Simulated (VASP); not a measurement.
# YbMg2Bi2 (P-3m1) in VASP: further runs

The runs below take YbMg2Bi2 through single point, with LDA.

All numbers are computed with VASP 6.6.1; they aren't measurements. Logs are shortened: lines on timing, memory, paths and dates and some standing lists are left out, and cuts for length are marked.

### Step 1. The cell of the first run

The structure is trigonal, space group P-3m1 (No. 164). The conventional cell has a = 4.878 Å, b = 4.878 Å, c = 7.892 Å, α = 90.00°, β = 90.00°, γ = 120.00°. Within 4.5 Å of Yb (site symmetry -3m) lie 6 Bi at 3.40 Å and 6 Mg at 4.05 Å. Mg (site symmetry 3m) has 4 Bi at 2.99 to 3.07 Å and 3 Mg at 3.49 Å within 3.9 Å. Bi (site symmetry 3m) has 4 Mg at 2.99 to 3.07 Å and 3 Yb at 3.40 Å within 3.9 Å.

### Step 2. Single point, LDA

INCAR

```
SYSTEM = YbMg2Bi2
ALGO = Normal
EDIFF = 1E-7
ENCUT = 520
GGA = CA
ISIF = 2
ISMEAR = -1
LASPH = .TRUE.
LCHARG = .TRUE.
LELF = .TRUE.
LREAL = .FALSE.
LVHAR = .TRUE.
LWAVE = .FALSE.
NBANDS = 37
NELM = 100
PREC = Accurate
SIGMA = 0.1
```

KPOINTS

```
k-points
0
G
  7 7 4
  0 0 0
```

POSCAR

```
YbMg2Bi2
1.0
    4.8783493696      0.0000000000      0.0000000000
   -2.4391746848      4.2247715373      0.0000000000
    0.0000000000      0.0000000000      7.8920911667
Yb Mg Bi
1 2 2
Direct
    0.0000000000      0.0000000000      0.0000000000
    0.6666666667      0.3333333333      0.6308000000
    0.3333333333      0.6666666667      0.3692000000
    0.6666666667      0.3333333333      0.2411900000
    0.3333333333      0.6666666667      0.7588100000
```

Potentials or basis: VASP PAW PBE potentials, release 64 (Yb, Mg, Bi_d).

Run with:

```bash
$ cat potpaw_PBE.64/Yb/POTCAR potpaw_PBE.64/Mg/POTCAR potpaw_PBE.64/Bi_d/POTCAR > POTCAR
$ mpirun -np 1 vasp_std > vasp.out
```

OUTCAR:

```text
SYSTEM = YbMg2Bi2
   EDIFF = 1E-7
   ENCUT = 520
   GGA = CA
   ISIF = 2
   ISMEAR = -1
   LASPH = .TRUE.
   LREAL = .FALSE.
   NELM = 100
   PREC = Accurate

 ion  position               nearest neighbor table
   1  0.000  0.000  0.000-   5 3.40   4 3.40   5 3.40   4 3.40   4 3.40   5 3.40
   2  0.667  0.333  0.631-   5 2.99   5 2.99   5 2.99   4 3.07   3 3.49   3 3.49   3 3.49
   3  0.333  0.667  0.369-   4 2.99   4 2.99   4 2.99   5 3.07   2 3.49   2 3.49   2 3.49
   4  0.667  0.333  0.241-   3 2.99   3 2.99   3 2.99   2 3.07   1 3.40   1 3.40   1 3.40
   5  0.333  0.667  0.759-   2 2.99   2 2.99   2 2.99   3 3.07   1 3.40   1 3.40   1 3.40

  LATTYP: Found a hexagonal cell.
 ALAT       =     4.8783493696
 C/A-ratio  =     1.6177790004

  Lattice vectors:

 A1 = (   4.8783493696,   0.0000000000,   0.0000000000)
 A2 = (  -2.4391746848,   4.2247715373,   0.0000000000)
 A3 = (   0.0000000000,   0.0000000000,   7.8920911667)

Analysis of symmetry for initial positions (statically):
=====================================================================
 Subroutine PRICEL returns:
 Original cell was already a primitive cell.

 Routine SETGRP: Setting up the symmetry group for a
 hexagonal supercell.

 Subroutine GETGRP returns: Found 12 space group operations
 (whereof 12 operations were pure point group operations)
 out of a pool of 24 trial point group operations.

The static configuration has the point symmetry D_3d.

Analysis of symmetry for dynamics (positions and initial velocities):
=====================================================================
 Subroutine PRICEL returns:
 Original cell was already a primitive cell.

 Routine SETGRP: Setting up the symmetry group for a
 hexagonal supercell.

 Subroutine GETGRP returns: Found 12 space group operations
 (whereof 12 operations were pure point group operations)
 out of a pool of 24 trial point group operations.

The dynamic configuration has the point symmetry D_3d.

 Subroutine INISYM returns: Found 12 space group operations
 (whereof 12 operations are pure point group operations),
 and found     1 'primitive' translations

----------------------------------------------------------------------------------------

                                     Primitive cell

  volume of cell :     162.6553

  direct lattice vectors                    reciprocal lattice vectors
     4.878349370  0.000000000  0.000000000     0.204987369  0.118349595  0.000000000
    -2.439174685  4.224771537  0.000000000     0.000000000  0.236699190  0.000000000
     0.000000000  0.000000000  7.892091167     0.000000000  0.000000000  0.126709129

  length of vectors
     4.878349370  4.878346819  7.892091167     0.236699066  0.236699190  0.126709129

  position of ions in fractional coordinates (direct lattice)
     0.000000000  0.000000000  0.000000000
     0.666666667  0.333333333  0.630800000
     0.333333333  0.666666667  0.369200000
     0.666666667  0.333333333  0.241190000
     0.333333333  0.666666667  0.758810000

  ion indices of the primitive-cell ions
   primitive index   ion index
                 1           1
                 2           2
                 3           3
                 4           4
                 5           5

----------------------------------------------------------------------------------------

 KPOINTS: k-points

Automatic generation of k-mesh.
 Grid dimensions read from file:
 generate k-points for:    7    7    4

 Generating k-lattice:

  Cartesian coordinates                     Fractional coordinates (reciprocal lattice)
     0.029283910  0.016907085  0.000000000     0.142857143  0.000000000  0.000000000
     0.000000000  0.033814170  0.000000000     0.000000000  0.142857143  0.000000000
     0.000000000  0.000000000  0.031677282     0.000000000  0.000000000  0.250000000

  Length of vectors
     0.033814152  0.033814170  0.031677282

  Shift w.r.t. Gamma in fractional coordinates (k-lattice)
     0.000000000  0.000000000  0.000000000

 Subroutine IBZKPT returns following result:
 ===========================================

 Found     28 irreducible k-points:

 Following reciprocal coordinates:
            Coordinates               Weight
  0.000000  0.000000  0.000000      1.000000
  0.142857  0.000000  0.000000      6.000000
  0.285714  0.000000  0.000000      6.000000
  0.428571  0.000000  0.000000      6.000000
  0.142857  0.142857  0.000000      6.000000
  0.285714  0.142857  0.000000     12.000000
[... 16 lines left out ...]
  0.285714  0.000000  0.500000      6.000000
  0.428571  0.000000  0.500000      6.000000
 [... further k-points ...]
   k-points           NKPTS =     28   k-points in BZ     NKDIM =     28   number of bands    NBANDS=     37
   number of dos      NEDOS =    301   number of ions     NIONS =      5
   total plane-waves  NPLWV =  77760
   dimension x,y,z NGX =    36 NGY =   36 NGZ =   60
   dimension x,y,z NGXF=    72 NGYF=   72 NGZF=  120
   ions per type =               1   2   2
   NGX,Y,Z   is equivalent  to a cutoff of  12.27, 12.27, 12.64 a.u.
   NGXF,Y,Z  is equivalent  to a cutoff of  24.54, 24.54, 25.28 a.u.
 SYSTEM =  YbMg2Bi2
   PREC   = accura    normal or accurate (medium, high low for compatibility)
   ISTART =      0    job   : 0-new  1-cont  2-samecut
   ICHARG =      2    charge: 1-file 2-atom 10-const
   ISPIN  =      1    spin polarized calculation?
   LNONCOLLINEAR =      F non collinear calculations
   LSORBIT =      F    spin-orbit coupling
   LASPH  =      T    aspherical Exc in radial PAW
   ENCUT  =  520.0 eV  38.22 Ry    6.18 a.u.   9.07  9.07 14.67*2*pi/ulx,y,z
   NELM   =    100;   NELMIN=  2; NELMDL= -5     # of ELM steps
   EDIFF  = 0.1E-06   stopping-criterion for ELM
   LREAL  =      F    real-space projection
   EDIFFG = 0.1E-05   stopping-criterion for IOM
   NSW    =      0    number of steps for IOM
   IBRION =     -1    ionic relax: 0-MD 1-quasi-New 2-CG
   NFREE  =      0    steps in history (QN), initial steepest desc. (CG)
   ISIF   =      2    stress and relaxation
   ISYM   =      2    0-nonsym 1-usesym 2-fastsym
   POTIM  = 0.5000    time-step for ionic-motion
   TEBEG  =    0.0;   TEEND  =   0.0 temperature during run
   PSTRESS=    0.0 pullay stress
   NELECT =      58.0000    total number of electrons
   NUPDOWN=      -1.0000    fix difference up-down
   EMIN   =  10.00;   EMAX   =-10.00  energy-range for DOS
   EFERMI =   0.00;   METHOD = LEGACY
   ISMEAR =    -1;   SIGMA  =   0.10  broadening in eV -4-tet -1-fermi 0-gaus
   EFERMI_NEDOS =   21; number of points for ismear=-14 and -15
   IALGO  =     38    algorithm
   IMIX   =      4    mixing-type and parameters
     AMIX     =   0.40;   BMIX     =  1.00
     AMIX_MAG =   1.60;   BMIX_MAG =  1.00
  volume/ion in A,a.u.               =      32.53       219.53
  Fermi-wavevector in a.u.,A,eV,Ry     =   1.160900  2.193783 18.336415  1.347688
  Thomas-Fermi vector in A             =   2.297478
   LORBIT       =      0    0 simple, 1 ext, 2 COOP (PROOUT), +10 PAW based schemes
   GGA     = CA    functional components
   LHFCALC =     F    Hartree Fock is set to
   AEXX    =    0.0000 exact exchange contribution
   IVDW    =     0    specifies the selected vdW correction
   LEPSILON=     F    determine dielectric tensor
   LRPA    =     F    only Hartree local field effects (RPA)
 non-spin polarized calculation
  energy-cutoff  :      520.00
  volume of cell :      162.66
 maximum number of plane-waves:      4405
   NGX = 19   NGY = 19   NGZ = 29

 number of electron      57.9999986 magnetization

 Free energy of the ion-electron system (eV)
  ---------------------------------------------------
  ext. energy  EPLUGINS =         0.00000000
  ---------------------------------------------------
  free energy    TOTEN  =       -19.30980911 eV

  energy without entropy =      -19.23591392  energy(sigma->0) =      -19.27286151

 E-fermi :   3.7896     XC(G=0):  -9.0432

 val. band max:        3.7524685259   @ k =   0.4286   0.0000   0.0000
 cond. band min:       3.8626894236   @ k =   0.0000   0.0000   0.5000
 fundamental gap:      0.1102208976
 Fermi energy:         3.7896478204

 k-point     1 :       0.0000    0.0000    0.0000
  band No.  band energies     occupation
      1     -48.0288      2.00000
      2     -20.6221      2.00000
      3     -20.6157      2.00000
      4     -20.6157      2.00000
      5     -18.6458      2.00000
      6     -18.6458      2.00000
[... 29 lines left out ...]
     36       6.2188      0.00000
     37       6.7906      0.00000

 k-point     2 :       0.1429    0.0000    0.0000
  band No.  band energies     occupation
      1     -48.0288      2.00000
      2     -20.6223      2.00000
      3     -20.6177      2.00000
      4     -20.6164      2.00000
      5     -18.6451      2.00000
      6     -18.6443      2.00000
[... 29 lines left out ...]
     36       6.2868      0.00000
     37       6.7708      0.00000

 k-point     3 :       0.2857    0.0000    0.0000
  band No.  band energies     occupation
      1     -48.0288      2.00000
      2     -20.6230      2.00000
      3     -20.6218      2.00000
      4     -20.6178      2.00000
      5     -18.6434      2.00000
      6     -18.6422      2.00000
[... 29 lines left out ...]
     36       6.9912      0.00000
     37       7.1126      0.00000

 k-point     4 :       0.4286    0.0000    0.0000
  band No.  band energies     occupation
      1     -48.0287      2.00000
      2     -20.6259      2.00000
      3     -20.6227      2.00000
      4     -20.6190      2.00000
      5     -18.6462      2.00000
      6     -18.6418      2.00000
[... 29 lines left out ...]
     36       7.1802      0.00000
     37       7.9327      0.00000
[... 683 lines left out ...]
      1     -48.0288      2.00000
      2     -20.6223      2.00000
      3     -20.6177      2.00000
      4     -20.6164      2.00000
      5     -18.6440      2.00000
      6     -18.6433      2.00000
[... 29 lines left out ...]
     36       6.6680      0.00000
     37       6.9417      0.00000

 k-point    23 :       0.2857    0.0000    0.5000
  band No.  band energies     occupation
      1     -48.0288      2.00000
      2     -20.6230      2.00000
      3     -20.6218      2.00000
      4     -20.6178      2.00000
      5     -18.6435      2.00000
      6     -18.6433      2.00000
[... 29 lines left out ...]
     36       6.9007      0.00000
     37       7.7172      0.00000

 k-point    24 :       0.4286    0.0000    0.5000
  band No.  band energies     occupation
      1     -48.0287      2.00000
      2     -20.6259      2.00000
      3     -20.6227      2.00000
      4     -20.6190      2.00000
      5     -18.6456      2.00000
      6     -18.6432      2.00000
[... 29 lines left out ...]
     36       6.9722      0.00000
     37       8.0361      0.00000

 [... further k-points ...]
[... 5 lines left out ...]
  --------------------------------------------------------------------------------------
  -------------------------------------------------------------------------------------
  Total       -4.5808753     -4.5808689     -5.0427586      0.0000000     -0.0000000      0.0000000
  in kB      -45.1222582    -45.1221953    -49.6718738      0.0000000     -0.0000000      0.0000000
  external PRESSURE =     -46.6387758 kB  Pullay stress =       0.0000000 kB

 VOLUME and BASIS-vectors are now :
 -----------------------------------------------------------------------------
  energy-cutoff  :      520.00
  volume of cell :      162.66
      direct lattice vectors                 reciprocal lattice vectors
     4.878349370  0.000000000  0.000000000     0.204987369  0.118349595  0.000000000
    -2.439174685  4.224771537  0.000000000     0.000000000  0.236699190  0.000000000
     0.000000000  0.000000000  7.892091167     0.000000000  0.000000000  0.126709129

 POSITION                                       TOTAL-FORCE (eV/Angst)
 -----------------------------------------------------------------------------------
      0.00000      0.00000      0.00000        -0.000000      0.000000      0.000000
      2.43917      1.40826      4.97833        -0.000000     -0.000000      0.016937
     -0.00000      2.81651      2.91376         0.000000      0.000000     -0.016937
      2.43917      1.40826      1.90349        -0.000000      0.000000     -0.035968
     -0.00000      2.81651      5.98860        -0.000000      0.000000      0.035968
 -----------------------------------------------------------------------------------
    total drift:                                0.000000      0.000000      0.000000

  FREE ENERGIE OF THE ION-ELECTRON SYSTEM (eV)
  ---------------------------------------------------
  free  energy   TOTEN  =       -19.3098091086 eV

  energy  without entropy=      -19.2359139196  energy(sigma->0) =      -19.27286151
```

It took 8.7 min on 1 thread of Intel Xeon Platinum 8259CL at 2.50GHz (Skylake/Cascade Lake), shared host; peak memory 0.34 GiB.

Results:

```yaml
Free_energy: -19.3098 eV
Pressure: -4.7 GPa
Largest_force: 0.036 eV/Å
```

Forces on the atoms (eV/Å):
```
Yb   0.000  0.000  0.000
Mg   0.000  0.000  0.017
Mg   0.000  0.000 -0.017
Bi   0.000  0.000 -0.036
Bi   0.000  0.000  0.036
```

Levels at points of the mesh, in eV from the Fermi level:
```
           k point  band 26  band 27  band 28  band 29  band 30  band 31  band 32  band 33
(0.00, 0.00, 0.00)    -0.51    -0.50    -0.27    -0.27    -0.22     0.13     1.56     1.83
(0.00, 0.00, 0.50)    -0.50    -0.50    -0.40    -0.40     0.07     0.91     1.67     1.67
```

Caveat: the PAW data sets were made with another functional, which shifts forces and pressure a little; spin-orbit coupling is left out, which moves the levels of the heavy elements; without U or exact exchange the f levels are misplaced, which can shift volumes.

[end of part 1 of 2]
